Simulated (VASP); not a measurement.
# Sr3Mg (P1) in VASP: a series of runs

Runs on Sr3Mg. Level: PBEsol. Tasks: single point.

Program: VASP 6.6.1. These are calculated values, not measurements. Logs are shortened: lines on timing, memory, paths and dates and some standing lists are left out, and cuts for length are marked.

## 1. The cell of the first run

The typed cell holds 4 atoms: a = 4.208 Å, b = 4.208 Å, c = 12.373 Å, α = 90.00°, β = 90.00°, γ = 120.00°.

## 2. Single point, PBEsol

File INCAR:

```
PREC     = Accurate       # precision mode
ENCUT    = 600            # plane-wave cutoff, eV
EDIFF    = 1E-6           # SCF threshold, eV
ISMEAR   = -1             # smearing method
SIGMA    = 0.1            # smearing width, eV
LREAL    = F              # projectors in reciprocal space
LASPH    = T              # aspherical terms in the spheres
NELM     = 120            # most SCF steps
ALGO     = Normal         # electronic algorithm
ISIF     = 2              # what is computed and relaxed
LWAVE    = F              # write WAVECAR
LCHARG   = T              # write CHGCAR
GGA      = PS             # functional
LELF     = T              # ELF
LVHAR    = T            
NBANDS   = 24             # bands
GGA_COMPAT= F
```

File KPOINTS:

```
regular mesh
0
Gamma
  4 4 1
```

File POSCAR:

```
Sr3Mg
1.0
    4.2078400000      0.0000000000      0.0000000000
   -2.1039200000      3.6440900000      0.0000000000
    0.0000000000      0.0000000000     12.3733500000
Sr Mg
3 1
Direct
    0.6666985788      0.3330923147      0.0001188981
   -0.0003197587     -0.0004020029      0.2846674460
   -0.0001350189      0.0003336512      0.7151977522
    0.6681911048      0.3344486193      0.5000573335
```

Potentials or basis: VASP PAW PBE potentials, release 64 (Sr_sv, Mg).

Launch:

```console
> cat potpaw_PBE.64/Sr_sv/POTCAR potpaw_PBE.64/Mg/POTCAR > POTCAR
> mpirun -np 1 vasp_std > vasp.out
```

OUTCAR:

```text
PREC = Accurate
   ENCUT = 600
   EDIFF = 1E-6
   ISMEAR = -1
   LREAL = F
   LASPH = T
   NELM = 120
   ISIF = 2
   GGA = PS

 ion  position               nearest neighbor table
   1  0.667  0.333  0.000-   2 4.28   2 4.28   2 4.28   3 4.28   3 4.28   3 4.28
   2  1.000  1.000  0.285-   4 3.60   4 3.61   4 3.61   1 4.28   1 4.28   1 4.28
   3  1.000  0.000  0.715-   4 3.60   4 3.60   4 3.61   1 4.28   1 4.28   1 4.28
   4  0.668  0.334  0.500-   3 3.60   3 3.60   2 3.60   2 3.61   3 3.61   2 3.61

  LATTYP: Found a hexagonal cell.
 ALAT       =     4.2078400000
 C/A-ratio  =     2.9405466938

  Lattice vectors:

 A1 = (   4.2078400000,   0.0000000000,   0.0000000000)
 A2 = (  -2.1039200000,   3.6440900000,   0.0000000000)
 A3 = (   0.0000000000,   0.0000000000,  12.3733500000)

Analysis of symmetry for initial positions (statically):
=====================================================================
 Subroutine PRICEL returns:
 Original cell was already a primitive cell.

 Routine SETGRP: Setting up the symmetry group for a
 hexagonal supercell.

 Subroutine GETGRP returns: Found  1 space group operations
 (whereof  1 operations were pure point group operations)
 out of a pool of 24 trial point group operations.

The static configuration has the point symmetry C_1 .

Analysis of symmetry for dynamics (positions and initial velocities):
=====================================================================
 Subroutine PRICEL returns:
 Original cell was already a primitive cell.

 Routine SETGRP: Setting up the symmetry group for a
 hexagonal supercell.

 Subroutine GETGRP returns: Found  1 space group operations
 (whereof  1 operations were pure point group operations)
 out of a pool of 24 trial point group operations.

The dynamic configuration has the point symmetry C_1 .

 Subroutine INISYM returns: Found  1 space group operations
 (whereof  1 operations are pure point group operations),
 and found     1 'primitive' translations

----------------------------------------------------------------------------------------

                                     Primitive cell

  volume of cell :     189.7298

  direct lattice vectors                    reciprocal lattice vectors
     4.207840000  0.000000000  0.000000000     0.237651622  0.137208466  0.000000000
    -2.103920000  3.644090000  0.000000000     0.000000000  0.274416933  0.000000000
     0.000000000  0.000000000 12.373350000     0.000000000  0.000000000  0.080818857

  length of vectors
     4.207840000  4.207834514 12.373350000     0.274416575  0.274416933  0.080818857

  position of ions in fractional coordinates (direct lattice)
     0.666698579  0.333092315  0.000118898
     0.999680241  0.999597997  0.284667446
     0.999864981  0.000333651  0.715197752
     0.668191105  0.334448619  0.500057334

  ion indices of the primitive-cell ions
   primitive index   ion index
                 1           1
                 2           2
                 3           3
                 4           4

----------------------------------------------------------------------------------------

 KPOINTS: regular mesh

Automatic generation of k-mesh.
 Grid dimensions read from file:
 generate k-points for:    4    4    1

 Generating k-lattice:

  Cartesian coordinates                     Fractional coordinates (reciprocal lattice)
     0.059412905  0.034302117  0.000000000     0.250000000  0.000000000  0.000000000
     0.000000000  0.068604233  0.000000000     0.000000000  0.250000000  0.000000000
     0.000000000  0.000000000  0.080818857     0.000000000  0.000000000  1.000000000

  Length of vectors
     0.068604144  0.068604233  0.080818857

  Shift w.r.t. Gamma in fractional coordinates (k-lattice)
     0.000000000  0.000000000  0.000000000

 Subroutine IBZKPT returns following result:
 ===========================================

 Found     10 irreducible k-points:

 Following reciprocal coordinates:
            Coordinates               Weight
  0.000000  0.000000  0.000000      1.000000
  0.250000  0.000000  0.000000      2.000000
  0.000000  0.250000  0.000000      2.000000
 -0.250000  0.250000  0.000000      2.000000
  0.500000  0.000000  0.000000      1.000000
  0.000000  0.500000  0.000000      1.000000
  0.500000  0.500000  0.000000      1.000000
  0.250000  0.250000  0.000000      2.000000
 -0.250000  0.500000  0.000000      2.000000
  0.500000  0.250000  0.000000      2.000000
   k-points           NKPTS =     10   k-points in BZ     NKDIM =     10   number of bands    NBANDS=     24
   number of dos      NEDOS =    301   number of ions     NIONS =      4
   total plane-waves  NPLWV = 129600
   dimension x,y,z NGX =    36 NGY =   36 NGZ =  100
   dimension x,y,z NGXF=    72 NGYF=   72 NGZF=  200
   ions per type =               3   1
   NGX,Y,Z   is equivalent  to a cutoff of  14.22, 14.22, 13.44 a.u.
   NGXF,Y,Z  is equivalent  to a cutoff of  28.45, 28.45, 26.87 a.u.
 SYSTEM =  unknown system
   PREC   = accura    normal or accurate (medium, high low for compatibility)
   ISTART =      0    job   : 0-new  1-cont  2-samecut
   ICHARG =      2    charge: 1-file 2-atom 10-const
   ISPIN  =      1    spin polarized calculation?
   LNONCOLLINEAR =      F non collinear calculations
   LSORBIT =      F    spin-orbit coupling
   LASPH  =      T    aspherical Exc in radial PAW
   ENCUT  =  600.0 eV  44.10 Ry    6.64 a.u.   8.40  8.40 24.71*2*pi/ulx,y,z
   NELM   =    120;   NELMIN=  2; NELMDL= -5     # of ELM steps
   EDIFF  = 0.1E-05   stopping-criterion for ELM
   LREAL  =      F    real-space projection
   EDIFFG = 0.1E-04   stopping-criterion for IOM
   NSW    =      0    number of steps for IOM
   IBRION =     -1    ionic relax: 0-MD 1-quasi-New 2-CG
   NFREE  =      0    steps in history (QN), initial steepest desc. (CG)
   ISIF   =      2    stress and relaxation
   ISYM   =      2    0-nonsym 1-usesym 2-fastsym
   POTIM  = 0.5000    time-step for ionic-motion
   TEBEG  =    0.0;   TEEND  =   0.0 temperature during run
   PSTRESS=    0.0 pullay stress
   NELECT =      32.0000    total number of electrons
   NUPDOWN=      -1.0000    fix difference up-down
   EMIN   =  10.00;   EMAX   =-10.00  energy-range for DOS
   EFERMI =   0.00;   METHOD = LEGACY
   ISMEAR =    -1;   SIGMA  =   0.10  broadening in eV -4-tet -1-fermi 0-gaus
   EFERMI_NEDOS =   21; number of points for ismear=-14 and -15
   IALGO  =     38    algorithm
   IMIX   =      4    mixing-type and parameters
     AMIX     =   0.40;   BMIX     =  1.00
     AMIX_MAG =   1.60;   BMIX_MAG =  1.00
  volume/ion in A,a.u.               =      47.43       320.09
  Fermi-wavevector in a.u.,A,eV,Ry     =   0.904509  1.709274 11.131426  0.818137
  Thomas-Fermi vector in A             =   2.027965
   LORBIT       =      0    0 simple, 1 ext, 2 COOP (PROOUT), +10 PAW based schemes
   GGA     = PS    functional components
   LHFCALC =     F    Hartree Fock is set to
   AEXX    =    0.0000 exact exchange contribution
   IVDW    =     0    specifies the selected vdW correction
   LEPSILON=     F    determine dielectric tensor
   LRPA    =     F    only Hartree local field effects (RPA)
 non-spin polarized calculation
  energy-cutoff  :      600.00
  volume of cell :      189.73
 maximum number of plane-waves:      6343
 NGX is ok and might be reduce to    36
   NGX = 17   NGY = 17   NGZ = 49

 number of electron      32.0000000 magnetization

 Free energy of the ion-electron system (eV)
  ---------------------------------------------------
  ext. energy  EPLUGINS =         0.00000000
  ---------------------------------------------------
  free energy    TOTEN  =        -6.91203813 eV

  energy without entropy =       -6.69927102  energy(sigma->0) =       -6.80565458

 E-fermi :   1.5491     XC(G=0):  -7.5533

 val. band max:        1.5315079849   @ k =  -0.2500   0.2500   0.0000
 cond. band min:       1.6545573895   @ k =   0.5000   0.0000   0.0000
 fundamental gap:      0.1230494046
 Fermi energy:         1.5491086793

 k-point     1 :       0.0000    0.0000    0.0000
  band No.  band energies     occupation
      1     -34.9559      2.00000
      2     -34.7707      2.00000
      3     -34.7704      2.00000
      4     -16.9867      2.00000
      5     -16.8785      2.00000
      6     -16.8785      2.00000
[... 16 lines left out ...]
     23       4.0383      0.00000
     24       4.1295      0.00000

 k-point     2 :       0.2500    0.0000    0.0000
  band No.  band energies     occupation
      1     -34.9501      2.00000
      2     -34.7649      2.00000
      3     -34.7646      2.00000
      4     -16.9718      2.00000
      5     -16.9659      2.00000
      6     -16.8999      2.00000
[... 16 lines left out ...]
     23       4.2273      0.00000
     24       4.3877      0.00000

 k-point     3 :       0.0000    0.2500    0.0000
  band No.  band energies     occupation
      1     -34.9501      2.00000
      2     -34.7649      2.00000
      3     -34.7646      2.00000
      4     -16.9718      2.00000
      5     -16.9659      2.00000
      6     -16.8999      2.00000
[... 16 lines left out ...]
     23       4.2289      0.00000
     24       4.3880      0.00000
[... 136 lines left out ...]
 k-point     9 :      -0.2500    0.5000    0.0000
  band No.  band energies     occupation
      1     -34.9443      2.00000
      2     -34.7591      2.00000
      3     -34.7588      2.00000
      4     -17.0258      2.00000
      5     -16.9572      2.00000
      6     -16.9471      2.00000
[... 16 lines left out ...]
     23       3.2935      0.00000
     24       3.4773      0.00000

 k-point    10 :       0.5000    0.2500    0.0000
  band No.  band energies     occupation
      1     -34.9443      2.00000
      2     -34.7591      2.00000
      3     -34.7588      2.00000
      4     -17.0258      2.00000
      5     -16.9572      2.00000
      6     -16.9471      2.00000
[... 16 lines left out ...]
     23       3.2918      0.00000
     24       3.4771      0.00000

------------------------ aborting loop because EDIFF is reached ----------------------------------------

  FORCE on cell =-STRESS in cart. coord.  units (eV):
  Direction    XX          YY          ZZ          XY          YZ          ZX
  --------------------------------------------------------------------------------------
  -------------------------------------------------------------------------------------
  Total       -0.2946254     -0.2804241     -1.1842550     -0.0096360     -0.0020699      0.0006427
  in kB       -2.4879698     -2.3680473    -10.0004648     -0.0813714     -0.0174796      0.0054275
  external PRESSURE =      -4.9521606 kB  Pullay stress =       0.0000000 kB

 VOLUME and BASIS-vectors are now :
 -----------------------------------------------------------------------------
  energy-cutoff  :      600.00
  volume of cell :      189.73
      direct lattice vectors                 reciprocal lattice vectors
     4.207840000  0.000000000  0.000000000     0.237651622  0.137208466  0.000000000
    -2.103920000  3.644090000  0.000000000     0.000000000  0.274416933  0.000000000
     0.000000000  0.000000000 12.373350000     0.000000000  0.000000000  0.080818857

 POSITION                                       TOTAL-FORCE (eV/Angst)
 -----------------------------------------------------------------------------------
      2.10456      1.21382      0.00147        -0.000454      0.000257     -0.002959
      2.10342      3.64263      3.52229         0.002392      0.002772     -0.046920
      4.20657      0.00122      8.84939         0.002905      0.001095      0.052703
      2.10799      1.21876      6.18738        -0.004844     -0.004123     -0.002824
 -----------------------------------------------------------------------------------
    total drift:                                0.000005     -0.000000     -0.000073

  FREE ENERGIE OF THE ION-ELECTRON SYSTEM (eV)
  ---------------------------------------------------
  free  energy   TOTEN  =        -6.9120381344 eV

  energy  without entropy=       -6.6992710203  energy(sigma->0) =       -6.80565458
```

It took 62 s on 1 thread of Intel Xeon 8481C, shared host; peak memory 0.36 GiB.

Results:

```
Free energy   : -6.9120 eV
Pressure      : -0.5 GPa
Largest force : 0.053 eV/Å
```

Forces in eV/Å, atoms in the order of the input:
```
Sr   0.000  0.000 -0.003
Sr   0.002  0.003 -0.047
Sr   0.003  0.001  0.053
Mg  -0.005 -0.004 -0.003
```

Caveat: the k points lie up to 0.51 Å⁻¹ apart; the PAW data sets were made with another functional, which shifts forces and pressure a little.

## 3. Single point, PBEsol

File INCAR:

```
SYSTEM = Sr3Mg
PREC = Accurate
ENCUT = 600
EDIFF = 1E-6
ISMEAR = -1
SIGMA = 0.1
LREAL = .FALSE.
LASPH = .TRUE.
NELM = 120
ALGO = Normal
ISIF = 2
LWAVE = .FALSE.
LCHARG = .FALSE.
GGA = PS
NBANDS = 24
GGA_COMPAT = .FALSE.
```

File KPOINTS:

```
Automatic mesh
0
G
  4 4 1
  0 0 0
```

File POSCAR:

```
Sr3Mg
1.0
    4.2078400000      0.0000000000      0.0000000000
   -2.1039200000      3.6440900000      0.0000000000
    0.0000000000      0.0000000000     12.3733500000
Sr Mg
3 1
Direct
    0.6669212851      0.3314058189      0.0009489804
   -0.0025495034     -0.0032090573      0.2842191351
   -0.0010724465      0.0026719624      0.7147066660
    0.6788059650      0.3422182993      0.5004514160
```

Potentials or basis: VASP PAW PBE potentials, release 64 (Sr_sv, Mg).

Launch:

```console
> cat potpaw_PBE.64/Sr_sv/POTCAR potpaw_PBE.64/Mg/POTCAR > POTCAR
> mpirun -np 1 vasp_std > vasp.out
```

Wall time 62 s (1 thread of Intel Xeon (Emerald Rapids), shared host); peak memory 0.37 GiB.

Results (log left out):

```yaml
Free_energy: -6.9103 eV
Pressure: -0.5 GPa
Largest_force: 0.078 eV/Å
```

Forces in eV/Å, atoms in the order of the input:
```
Sr  -0.004  0.002 -0.024
Sr   0.018  0.022 -0.029
Sr   0.023  0.009  0.074
Mg  -0.037 -0.032 -0.021
```

Stress tensor (GPa, compression positive):
```
-0.29 -0.07  0.01
-0.07 -0.20 -0.01
 0.01 -0.01 -0.99
```

Levels at points of the mesh, in eV from the Fermi level:
```csv
k point,band 13,band 14,band 15,band 16,band 17,band 18,band 19,band 20
"(0.00, 0.00, 0.00)",-4.38,-2.96,-2.76,-0.76,0.23,1.74,2.05,2.29
"(0.50, 0.00, 0.00)",-2.05,-1.37,-0.75,-0.69,0.10,0.15,0.47,0.59
"(0.00, 0.50, 0.00)",-2.04,-1.39,-0.75,-0.67,0.11,0.15,0.47,0.55
"(0.50, 0.50, 0.00)",-2.04,-1.39,-0.76,-0.67,0.11,0.16,0.47,0.56
```

Caveat: the k points lie up to 0.51 Å⁻¹ apart; the PAW data sets were made with another functional, which shifts forces and pressure a little.
